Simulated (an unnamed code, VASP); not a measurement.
# Cross-check of HfTe2 between VASP and the unnamed code, part 2 of 2

Wanted: the spread between two codes on one cell, functional and k mesh. The cell is taken from a series of runs on this material, whose earlier steps may have relaxed, scaled, displaced or heated it; both programs get it as it stands.

VASP 6.6.1 and the unnamed code.

So far: The structure; VASP: relaxation of cell and atoms, PBEsol, pair 1; the unnamed code: relaxation of cell and atoms, PBEsol, pair 1; Side by side.

### 5. VASP: relaxation of cell and atoms, PBEsol, pair 2

Level of this step: PBEsol; plane waves and PAW (Hf_pv, Te) (VASP).

The relaxed volume is the usual yardstick between codes: in a stiff, nearly cubic crystal its relative difference is about their pressure difference at one cell divided by the bulk modulus.

Contents of INCAR:

```
SYSTEM = HfTe2
PREC = Accurate
ENCUT = 500
EDIFF = 1E-07
NELM = 120
ISMEAR = 1
SIGMA = 0.2
LREAL = .FALSE.
ALGO = Normal
GGA = PS
NBANDS = 17
LASPH = .TRUE.
LORBIT = 11
LWAVE = .FALSE.
LCHARG = .FALSE.
ISIF = 3
IBRION = 2
NSW = 80
EDIFFG = -0.005
GGA_COMPAT = .FALSE.
NELMIN = 4
KPAR = 2
```

Contents of POSCAR:

```
HfTe2
1.0
    3.8782940000      0.0000000000      0.0000000000
   -1.9391470000      3.3587010000      0.0000000000
    0.0000000000      0.0000000000      6.6113920000
Hf Te
1 2
Direct
    0.0000000000      0.0000000000      0.0000000000
    0.3333333333      0.6666666667      0.2693588582
    0.6666666667      0.3333333333      0.7306411418
```

Contents of KPOINTS:

```
Automatic mesh
0
Gamma
9 9 4
0 0 0
```

The projector-augmented-wave data sets are Hf_pv and Te (PBE family, release 64).

The run is started by

```
mpirun -np 2 vasp_std
```

Numbers of over 12 decimals in the logs are rounded to 6 here.

Output:

```text
[banner, memory and clock lines left out]
running    2 mpi-ranks, on    1 nodes
[...]
[... a notice as in an earlier step ...]

 LDA part: xc-table for (Slater+PW92), standard interpolation
 POSCAR, INCAR and KPOINTS ok, starting setup
[...]
entering main loop
       N       E                     dE             d eps       ncg     rms          rms(c)
DAV:   1     0.790790942604E+02    0.79079E+02   -0.99749E+03  1486   0.107E+03
DAV:   2    -0.162384707033E+02   -0.95318E+02   -0.93390E+02  1913   0.213E+02
DAV:   3    -0.207545451223E+02   -0.45161E+01   -0.44756E+01  1946   0.387E+01
DAV:   4    -0.208240105992E+02   -0.69465E-01   -0.69439E-01  2078   0.549E+00
[...]
DAV:  13    -0.199951799863E+02   -0.87553E-06   -0.82090E-06  1921   0.162E-02    0.938E-03
DAV:  14    -0.199951797577E+02    0.22864E-06   -0.41058E-07  1744   0.389E-03    0.748E-03
DAV:  15    -0.199951797165E+02    0.41138E-07   -0.13137E-07  1078   0.180E-03
   1 F= -.19995180E+02 E0= -.19994428E+02  d E =-.199952E+02
[... from here on, the cycles between the ionic steps are left out ...]
   2 F= -.19995221E+02 E0= -.19994508E+02  d E =-.412820E-04
   3 F= -.19995288E+02 E0= -.19994559E+02  d E =-.108260E-03
   4 F= -.19995340E+02 E0= -.19994623E+02  d E =-.518532E-04
   5 F= -.19995415E+02 E0= -.19994732E+02  d E =-.127430E-03
   6 F= -.19995444E+02 E0= -.19994754E+02  d E =-.283437E-04
   7 F= -.19995447E+02 E0= -.19994754E+02  d E =-.319340E-04
   8 F= -.19995461E+02 E0= -.19994768E+02  d E =-.136066E-04
   9 F= -.19995462E+02 E0= -.19994770E+02  d E =-.147672E-04
[...]
reached required accuracy - stopping structural energy minimisation
```

Hardware: 2 MPI ranks of Intel Xeon Platinum 8375C at 2.90GHz (Ice Lake), shared host.

From OUTCAR (step 5):

```text
  Total        0.0072503      0.0072503     -0.0058331     -0.0000000     -0.0000000      0.0000000
  in kB        0.1356004      0.1356004     -0.1090944     -0.0000000     -0.0000000      0.0000000
  external PRESSURE =       0.0540355 kB  Pullay stress =       0.0000000 kB

 POSITION                                       TOTAL-FORCE (eV/Angst)
 -----------------------------------------------------------------------------------
      0.00000     -0.00000      6.58351         0.000000     -0.000000      0.000000
     -0.00000      2.23794      1.77951         0.000000     -0.000000      0.001392
      1.93811      1.11897      4.80400        -0.000000      0.000000     -0.001392
 -----------------------------------------------------------------------------------
    total drift:                               -0.000000      0.000000     -0.000000

  FREE ENERGIE OF THE ION-ELECTRON SYSTEM (eV)
  ---------------------------------------------------
  free  energy   TOTEN  =       -19.9954621078 eV

  energy  without entropy=      -19.9933856685  energy(sigma->0) =      -19.99476996

[... 1 part as in an earlier step ...]

[... 3 further parts left out ...]
[key lines of the parts left out:]
E-fermi :   5.8697
```

### 6. The unnamed code: relaxation of cell and atoms, PBEsol, pair 2

The same cell, functional, mesh and smearing now go to the unnamed code, which takes its cutoff from its data sets.

The cell is taken from a series of runs on this material, whose earlier steps may have relaxed, scaled, displaced or heated it; both programs get it as it stands.

Contents of input.yaml:

```yaml
crystal:
  lattice:
    - [3.8782935445, 0.0, 0.0]
    - [-1.9391467723, 3.3587007329, 0.0]
    - [0.0, 0.0, 6.6113918131]
  atoms:
    - { symbol: Hf, position: [0.0, 0.0, 0.0] }
    - { symbol: Te, position: [0.3333333333, 0.6666666667, 0.2693589121] }
    - { symbol: Te, position: [0.6666666667, 0.3333333333, 0.7306410879] }
kpoints:
  mp_grid: { grid: [9, 9, 4] }
hamiltonian:
  xc: pbesol
scf:
  occupations: { method: methfessel_paxton, width: 0.2 }
output:
  forces: true
  stress: true
  eigenvalues: true
relax:
  adjacent_minimum: "off"
  f_tol: 0.001
  max_steps: 60
  cell: { stress_tol: 0.01 }
```

The run is started by

```
dft run input.yaml --threads 4 --pin off --max-ram 10240MiB --backend cpu --events-out ev --progress --plain --runs-dir out
```

Output:

```text
[...]
Crystal: 3 atoms, lattice volume = 86.120 Å³
Basis set: ecut = 420 eV, 1691 PW (Γ), exchange–correlation on 54×54×90 points (8 copies of the dense FFT grid, shifted against one another)
Bands: 35, of which v1, the nominal top of the filled ones, is band 29 counted from 1 (28 counted from 0)
Symmetry: 12 space group operations
[...]
k-points: 43 of 324
[...]
--- Relaxed structure (5 steps of the walk, 4 accepted, 1 SCFs on fresh bases) ---
[...]
cell:  # Å, volume = 85.8638 Å³
    - [3.879793, 2.8878606811258017e-11, 0]
    - [-1.939897, 3.359999, 0]
    - [0, 0, 6.586617]
  atoms:
    - { symbol: Hf, position: [0, 0, 0] }
    - { symbol: Te, position: [0.333333, 0.666667, 0.270110] }
    - { symbol: Te, position: [0.666667, 0.333333, 0.729890] }
[key lines of the parts left out:]
SCF converged after 6 iterations
Free energy (F): -29403.489966 eV
Fermi energy:    11.968877 eV
P = ⅓ Tr σ = 0.0023 GPa (0.023 kbar)
```

Run time: 13 s. Hardware: 4 threads of Arm Neoverse V1, shared host; peak memory 0.48 GiB.

### 7. Side by side

What differs besides the data sets and the points named for the pairs above, as far as they apply: the data sets hold 58 valence electrons in the unnamed code (on its default PAW (the set named soft_2) files) and 22 in VASP. Total energies have different zeros and are not compared.

The two programs side by side:

```csv
quantity,unnamed code,VASP,difference
volume (Å³),85.86,85.67,+0.23 %
"edge a after relaxation, in the typed setting (Å)",3.880,3.876,+0.09 %
"edge c after relaxation, in the typed setting (Å)",6.587,6.583,+0.05 %
```

### 8. The unnamed code: zone-centre phonons, PBEsol

Second derivatives magnify differences that forces hide, and they need a tight electronic threshold.

The cell is taken from a series of runs on this material, whose earlier steps may have relaxed, scaled, displaced or heated it; both programs get it as it stands.

Contents of input.yaml:

```yaml
crystal:
  lattice:
    - [3.8797930963, 0.0, 0.0]
    - [-1.9398965482, 3.3599993828, 0.0]
    - [0.0, 0.0, 6.5866168097]
  atoms:
    - { symbol: Hf, position: [0.0, 0.0, 0.0] }
    - { symbol: Te, position: [0.3333333333, 0.6666666667, 0.2701097404] }
    - { symbol: Te, position: [0.6666666667, 0.3333333333, 0.7298902596] }
kpoints:
  mp_grid: { grid: [6, 6, 3] }
hamiltonian:
  xc: pbesol
scf:
  occupations: { method: methfessel_paxton, width: 0.2 }
output:
  eigenvalues: true
phonons:
  method: dfpt
  qmesh: [2, 2, 1]
  temperatures: { t_max: 1000, t_step: 50 }
  qpath:
    path:
      - [[0.0, 0.0, 0.0], [0.5, 0.0, 0.0], [0.33333333, 0.33333333, 0.0], [0.0, 0.0, 0.0], [0.0, 0.0, 0.5], [0.5, 0.0, 0.5], [0.33333333, 0.33333333, 0.5], [0.0, 0.0, 0.5]]
      - [[0.5, 0.0, 0.5], [0.5, 0.0, 0.0]]
      - [[0.33333333, 0.33333333, 0.5], [0.33333333, 0.33333333, 0.0]]
    npoints: 10
```

Output:

```text
[...]
Crystal: 3 atoms, lattice volume = 85.864 Å³
Basis set: ecut = 420 eV, 1691 PW (Γ), exchange–correlation on 54×54×90 points (8 copies of the dense FFT grid, shifted against one another)
Bands: 35, of which v1, the nominal top of the filled ones, is band 29 counted from 1 (28 counted from 0)
Symmetry: 12 space group operations
k-points: 17 of 108
[...]
largest difference from the sums on the solved wave vectors: F 1.71e-1 eV, S 2.36e-4 and C_V 6.46e-5 eV/K
  zero-point energy: 0.059496 eV/cell   skipped modes (ω ≤ 0): 3   left out of the sums: 1.03e-4 of the cell's modes: C_V's classical limit lies that fraction below 3 k_B per atom; for a crystal, a wire or a layer, F and S can be off by more, and a phonons.interpolated_qmesh denser along its periods is the remedy for the sampling
[key lines of the parts left out:]
SCF converged after 10 iterations
Free energy (F): -29403.464226 eV
Fermi energy:    11.922094 eV
```

It took 33 s on 4 threads of Arm Neoverse V1, shared host; peak memory 0.69 GiB.

### 9. VASP: zone-centre phonons, PBEsol

The same cell, functional, mesh and smearing now go to VASP, with its own data sets.

Contents of INCAR:

```
SYSTEM = HfTe2
PREC = Accurate
ENCUT = 500
EDIFF = 1E-08
NELM = 120
ISMEAR = 1
SIGMA = 0.2
LREAL = .FALSE.
ALGO = Normal
GGA = PS
NBANDS = 17
LASPH = .TRUE.
LORBIT = 11
LWAVE = .FALSE.
LCHARG = .FALSE.
ISIF = 2
IBRION = 8
GGA_COMPAT = .FALSE.
KPAR = 2
```

Contents of POSCAR:

```
HfTe2
1.0
    3.8797930963      0.0000000000      0.0000000000
   -1.9398965482      3.3599993828      0.0000000000
    0.0000000000      0.0000000000      6.5866168097
Hf Te
1 2
Direct
    0.0000000000      0.0000000000      0.0000000000
    0.3333333333      0.6666666667      0.2701097404
    0.6666666667      0.3333333333      0.7298902596
```

Contents of KPOINTS:

```
Automatic mesh
0
Gamma
6 6 3
0 0 0
```

The run is started by

```
mpirun -np 2 vasp_std
```

Output:

```text
[... set-up lines as in an earlier step ...]
 entering main loop
       N       E                     dE             d eps       ncg     rms          rms(c)
DAV:   1     0.748938305157E+02    0.74894E+02   -0.10020E+04   594   0.107E+03
DAV:   2    -0.166758050004E+02   -0.91570E+02   -0.90035E+02   778   0.208E+02
DAV:   3    -0.207327216978E+02   -0.40569E+01   -0.40328E+01   744   0.367E+01
DAV:   4    -0.207938977690E+02   -0.61176E-01   -0.61129E-01   808   0.512E+00
[...]
DAV:  15    -0.199695429162E+02    0.10898E-06   -0.44176E-08   772   0.141E-03    0.455E-03
DAV:  16    -0.199695425683E+02    0.34787E-06   -0.39847E-07   695   0.260E-03    0.274E-03
DAV:  17    -0.199695425761E+02   -0.77857E-08   -0.17693E-08   539   0.715E-04
   1 F= -.19969543E+02 E0= -.19968397E+02  d E =-.343612E-02
 Linear response reoptimize wavefunctions to high precision
DAV:   1    -0.199695425724E+02    0.37467E-08   -0.20846E-09   537   0.303E-04
DAV:   2    -0.199695425724E+02   -0.53433E-10   -0.23224E-10   313   0.112E-04
 Linear response DOF=           4
 Linear response progress:
[...]
RMM:  10    -0.441958142467E-01   -0.17268E-07    0.14129E-08  3940   0.423E-05    0.339E-05
RMM:  11    -0.441958038374E-01    0.10409E-07    0.41172E-09  3833   0.204E-05    0.181E-05
RMM:  12    -0.441957972933E-01    0.65441E-08   -0.47178E-09  3742   0.143E-05    0.543E-06
 first order change of Fermi-energy   0.69215E-05
 force on displaced ion       2 direction 1 :  -3.655  -0.000   0.000
 Linear response progress:
  Degree of freedom:   4/  4
       N       E                     dE             d eps       ncg     rms          rms(c)
RMM:   1    -0.631203087991E-01   -0.63120E-01    0.70431E-02  1374   0.110E+00
RMM:   2    -0.625876764037E-01    0.53263E-03   -0.23737E-03  1057   0.248E-01    0.450E-01
RMM:   3    -0.625630150525E-01    0.24661E-04   -0.36309E-04  1013   0.102E-01    0.243E-01
RMM:   4    -0.625980271211E-01   -0.35012E-04   -0.86788E-05   993   0.428E-02    0.101E-01
[...]
RMM:  10    -0.626275789581E-01   -0.65740E-07   -0.17091E-07  1108   0.984E-05    0.138E-04
RMM:  11    -0.626276138464E-01   -0.34888E-07   -0.42285E-08  1157   0.411E-05    0.305E-05
RMM:  12    -0.626276044591E-01    0.93873E-08   -0.48238E-08  1111   0.264E-05    0.614E-06
 first order change of Fermi-energy  -0.12418E+00
 force on displaced ion       2 direction 3 :  -0.000   0.000  -8.422
 Linear response finished
```

Hardware: 2 MPI ranks of Intel Xeon Platinum 8375C at 2.90GHz (Ice Lake), shared host.

From OUTCAR (step 9):

```text
  Total       -0.0124540     -0.0124540      0.0253746      0.0000000     -0.0000000     -0.0000000
  in kB       -0.2323857     -0.2323857      0.4734775      0.0000000     -0.0000000     -0.0000000
  external PRESSURE =       0.0029020 kB  Pullay stress =       0.0000000 kB

 POSITION                                       TOTAL-FORCE (eV/Angst)
 -----------------------------------------------------------------------------------
      0.00000      0.00000      0.00000        -0.000000      0.000000     -0.000000
     -0.00000      2.24000      1.77911         0.000000      0.000000     -0.038283
      1.93990      1.12000      4.80751         0.000000     -0.000000      0.038283
 -----------------------------------------------------------------------------------
    total drift:                                0.000000      0.000000      0.000000

[... 2 further parts left out ...]
```

### 10. Comparison

What differs besides the data sets and the points named for the pairs above, as far as they apply: VASP's run holds the zone centre alone; the data sets hold 58 valence electrons in the unnamed code (on its default PAW (the set named soft_2) files) and 22 in VASP. Total energies have different zeros and are not compared.

The two programs side by side:

```csv
quantity,unnamed code,VASP,difference
optical mode 1 to 2 (cm⁻¹),102.6,102.5,+0.02 %
optical mode 3 to 4 (cm⁻¹),110.7,111.0,-0.25 %
optical mode 5 (cm⁻¹),148.8,149.1,-0.20 %
optical mode 6 (cm⁻¹),181.9,182.2,-0.11 %
```

Modes are paired by rising frequency, not by their patterns, so a pair may set unlike modes beside each other; they are those without the splitting of longitudinal modes.

### 11. What came out

```yaml
difference_in_volume_relaxation_of_cell_and_atoms_pbesol_pair_1: 0.41 %
difference_in_volume_relaxation_of_cell_and_atoms_pbesol_pair_2: 0.23 %
r_m_s_difference_of_the_optical_zone_centre_modes_each_program_s_sorted_by_frequency_zone_centre_phonons_pbesol: 0.22 cm⁻¹
```

**Reading.** The difference in volume is 0.41 % (relaxation of cell and atoms, PBEsol, pair 1), within the 1.2 % picked in this series as the mark of a large difference, as far as the stopping tolerances let one tell. The data sets hold unlike numbers of valence electrons (58 in the unnamed code and 22 in VASP), so part of the differences may come from the potentials. How closely two codes agree says nothing of how well the functional describes the real material.

[Lines on the potential files, build, host, timing and source positions are cut from VASP's logs without a mark.]

[Logs are printed without paths, hosts, clocks, repeated set-up lines and the standing remarks that a program may print on its own settings, such as how far it seeks lower states.]

[Hosts, paths, dates, database ids (printed as entryN), source tags and the programs' standing remarks are cut or masked in the printed files.]

[VASP runs that did not converge can be left out without a line of their own.]
